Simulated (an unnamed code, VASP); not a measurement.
# TiS2 in two plane-wave programs, part 2 of 2

Wanted: the spread between two codes on one cell, functional and k mesh. Of the first pair: The structure shown is the start of the unnamed-code relaxation below; VASP solves that cell, so the two are compared at the walk's first step.

VASP 6.6.1 and the unnamed code.

So far. Step 3 (VASP: single point, PBE with D3(BJ), start cell, pair 1): The run ends at a pressure of -2.80 GPa, with forces up to 0.20 eV/Å. Step 6 (VASP: single point, PBE with D3(BJ), cell relaxed in …): The run ends at a pressure of -1.24 GPa, with forces up to 0.0041 eV/Å.

## 7. Comparison

What differs besides the data sets and the points named for the pairs above, as far as they apply: the cutoff is 420 eV in the unnamed code and 500 eV in VASP; the unnamed code's pressure holds a Pulay correction, VASP's none. Total energies have different zeros and are not compared.

The two programs side by side:

```csv
quantity,unnamed code,VASP,difference
pressure (GPa),-1.25,-1.24,0.00
```

The largest component of a force difference here is 4 meV/Å.

## 8. VASP: zone-centre phonons, PBE with D3(BJ)

Second derivatives magnify differences that forces hide, and they need a tight electronic threshold. The cell compared in this pair holds 48.62 Å³, against 56.18 Å³ for the pair before.

File INCAR:

```
SYSTEM = TiS2
PREC = Accurate
ENCUT = 500
EDIFF = 1E-08
NELM = 120
ISMEAR = 1
SIGMA = 0.2
LREAL = .FALSE.
ALGO = Normal
GGA = PE
IVDW = 12
NBANDS = 18
LASPH = .TRUE.
LORBIT = 11
LWAVE = .FALSE.
LCHARG = .FALSE.
ISIF = 2
IBRION = 6
NFREE = 2
POTIM = 0.015
NSW = 1
GGA_COMPAT = .FALSE.
KPAR = 2
```

File POSCAR:

```
TiS2
1.0
    3.2739968205      0.0000000000      0.0000000000
   -1.6369984103      2.8353644185      0.0000000000
    0.0000000000      0.0000000000      5.2371519166
S Ti
2 1
Direct
    0.3333333333      0.6666666667      0.2752134604
    0.6666666667      0.3333333333      0.7247865396
    0.0000000000      0.0000000000      0.0000000000
```

File KPOINTS:

```
Automatic mesh
0
Gamma
15 15 8
0 0 0
```

The projector-augmented-wave data sets are S and Ti_sv (PBE family, release 64).

On the command line:

```console
$ mpirun -np 2 vasp_std
```

Numbers of over 12 decimals in the logs are rounded to 6 here.

The log of the run:

```text
[... set-up lines as in an earlier step ...]
 entering main loop
       N       E                     dE             d eps       ncg     rms          rms(c)
DAV:   1     0.208073604976E+03    0.20807E+03   -0.11614E+04  6912   0.134E+03
DAV:   2    -0.163271797830E+01   -0.20971E+03   -0.20389E+03  7218   0.355E+02
DAV:   3    -0.220235608286E+02   -0.20391E+02   -0.19813E+02  9870   0.103E+02
DAV:   4    -0.227868802814E+02   -0.76332E+00   -0.76191E+00  9042   0.187E+01
[...]
DAV:  17    -0.196372004911E+02   -0.31459E-07   -0.35954E-08  7742   0.173E-03    0.116E-03
DAV:  18    -0.196372004647E+02    0.26394E-07   -0.14335E-08  4398   0.112E-03    0.944E-04
DAV:  19    -0.196372004730E+02   -0.82664E-08   -0.31138E-08  5650   0.144E-03
   1 F= -.21010766E+02 E0= -.21010954E+02  d E =0.562673E-03
[... from here on, the cycles between the ionic steps are left out ...]
   2 F= -.21010200E+02 E0= -.21010388E+02  d E =0.562454E-03
   3 F= -.21010200E+02 E0= -.21010388E+02  d E =0.562446E-03
   4 F= -.21009339E+02 E0= -.21009505E+02  d E =0.496417E-03
   5 F= -.21009353E+02 E0= -.21009570E+02  d E =0.650322E-03
   6 F= -.21010244E+02 E0= -.21010434E+02  d E =0.572016E-03
   7 F= -.21010244E+02 E0= -.21010434E+02  d E =0.572057E-03
   8 F= -.21008753E+02 E0= -.21008949E+02  d E =0.587124E-03
   9 F= -.21008753E+02 E0= -.21008949E+02  d E =0.587140E-03
 Finite differences progress:
  Degree of freedom:   4/  4
  Displacement:        2/  2
  Total:               8/  8
```

From OUTCAR (step 8):

```text
 Edisp (eV)   -1.37357

 Edisp (eV)   -1.37357

  Total       1.90482     1.90482     1.93535    -0.00000     0.00000    -0.00000
  in kB      62.77427    62.77427    63.78049    -0.00000     0.00000    -0.00000
  external pressure =       63.11 kB  Pullay stress =        0.00 kB

 POSITION                                       TOTAL-FORCE (eV/Angst)
 -----------------------------------------------------------------------------------
     -0.00000      1.89024      1.44133        -0.000000      0.000000     -0.133986
      1.63700      0.94512      3.79582        -0.000000     -0.000000     -0.134589
      0.00000      0.00000     -0.01500         0.000000      0.000000      0.268576
 -----------------------------------------------------------------------------------
    total drift:                                0.000001      0.000000     -0.000148

  FREE ENERGIE OF THE ION-ELECTRON SYSTEM (eV)
  ---------------------------------------------------
  free  energy   TOTEN  =       -21.0087533002 eV

  energy  without entropy=      -21.0093404401  energy(sigma->0) =      -21.00894901

[... 1 part as in an earlier step ...]

[... 2 further parts left out ...]
[key lines of the parts left out:]
E-fermi :   7.4575
```

Levels, forces or a CONTCAR printed for this step are those of its last displaced cell, not of the structure at rest.

## 9. The unnamed code: zone-centre phonons, PBE with D3(BJ)

The same cell, functional, mesh and smearing now go to the unnamed code, which takes its cutoff from its data sets.

The cell is taken from a series of runs on this material, whose earlier steps may have relaxed, scaled, displaced or heated it; both programs get it as it stands.

File input.yaml:

```yaml
crystal:
  lattice:
    - [3.2739968205, 0.0, 0.0]
    - [-1.6369984103, 2.8353644185, 0.0]
    - [0.0, 0.0, 5.2371519166]
  atoms:
    - { symbol: S, position: [0.3333333333, 0.6666666667, 0.2752134604] }
    - { symbol: S, position: [0.6666666667, 0.3333333333, 0.7247865396] }
    - { symbol: Ti, position: [0.0, 0.0, 0.0] }
kpoints:
  mp_grid: { grid: [15, 15, 8] }
hamiltonian:
  xc: pbe
  dispersion: d3bj
  pseudopotentials: { kind: paw, paw: { folder: soft_1 } }
scf:
  occupations: { method: methfessel_paxton, width: 0.2 }
output:
  eigenvalues: true
phonons:
  method: dfpt
```

On the command line:

```console
$ dft run input.yaml --threads 4 --pin off --max-ram 10240MiB --backend cpu --events-out ev --progress --plain --runs-dir out
```

The log of the run:

```text
[...]
Crystal: 3 atoms, lattice volume = 48.616 Å³
Basis set: ecut = 420 eV, 965 PW (Γ), exchange–correlation on 48×48×72 points (8 copies of the dense FFT grid, shifted against one another)
Bands: 16, of which v1, the nominal top of the filled ones, is band 12 counted from 1 (11 counted from 0)
Symmetry: 12 space group operations
k-points: 488 of 1800 (irreducible under 2 space group operations, time reversal used)
[...]
ASR residual per site (eV/Å²): 6.06e-6 6.06e-6 6.51e-6
  Γ frequencies (cm⁻¹): 0.00 0.00 0.00 214.79 214.79 256.15 256.15 371.82 420.52
  non-analytic LO–TO correction: not included (Born effective charges unavailable; polar crystals: no LO–TO splitting at Γ)
[key lines of the parts left out:]
SCF converged after 12 iterations
Free energy (F): -4308.748739 eV
Fermi energy:    10.234116 eV
```

Elapsed: 54 s, on 4 threads of Intel Xeon at 2.70GHz, shared host; peak memory 1.4 GiB.

## 10. Comparison

What differs besides the data sets and the points named for the pairs above, as far as they apply: the unnamed code takes the dispersion share of the force constants at frozen C6 weights, VASP differentiates the full forces; VASP uses finite displacements, the unnamed code perturbation theory. Total energies have different zeros and are not compared.

The two programs side by side:

```csv
quantity,unnamed code,VASP,difference
optical mode 1 to 2 (cm⁻¹),214.8,214.8,+0.00 %
optical mode 3 to 4 (cm⁻¹),256.1,256.1,+0.00 %
optical mode 5 (cm⁻¹),371.8,371.6,+0.06 %
optical mode 6 (cm⁻¹),420.5,421.5,-0.23 %
```

Modes are paired by rising frequency, not by their patterns, so a pair may set unlike modes beside each other; they are those without the splitting of longitudinal modes.

## 11. Outcome

```json
{"r.m.s. force difference (single point, PBE with D3(BJ), start cell, pair 1)": "6.1 meV/Å", "difference in pressure (single point, PBE with D3(BJ), cell relaxed in part, pair 2)": "-0.0037 GPa", "r.m.s. difference of the optical zone-centre modes, each program's sorted by frequency (zone-centre phonons, PBE with D3(BJ))": "0.40 cm⁻¹"}
```

**Reading.** The r.m.s. force difference is 6.1 meV/Å (single point, PBE with D3(BJ), start cell, pair 1), within the 12 meV/Å picked in this series as the mark of a large difference. Such differences can come from data sets, numerical settings and the points named under the comparisons, not from the functional's error against experiment.

[Lines on the potential files, build, host, timing and source positions are cut from VASP's logs without a mark.]

[Logs are printed without paths, hosts, clocks, repeated set-up lines and the standing remarks that a program may print on its own settings, such as how far it seeks lower states.]

[Hosts, paths, dates, database ids (printed as entryN), source tags and the programs' standing remarks are cut or masked in the printed files.]

[VASP runs that did not converge can be left out without a line of their own.]
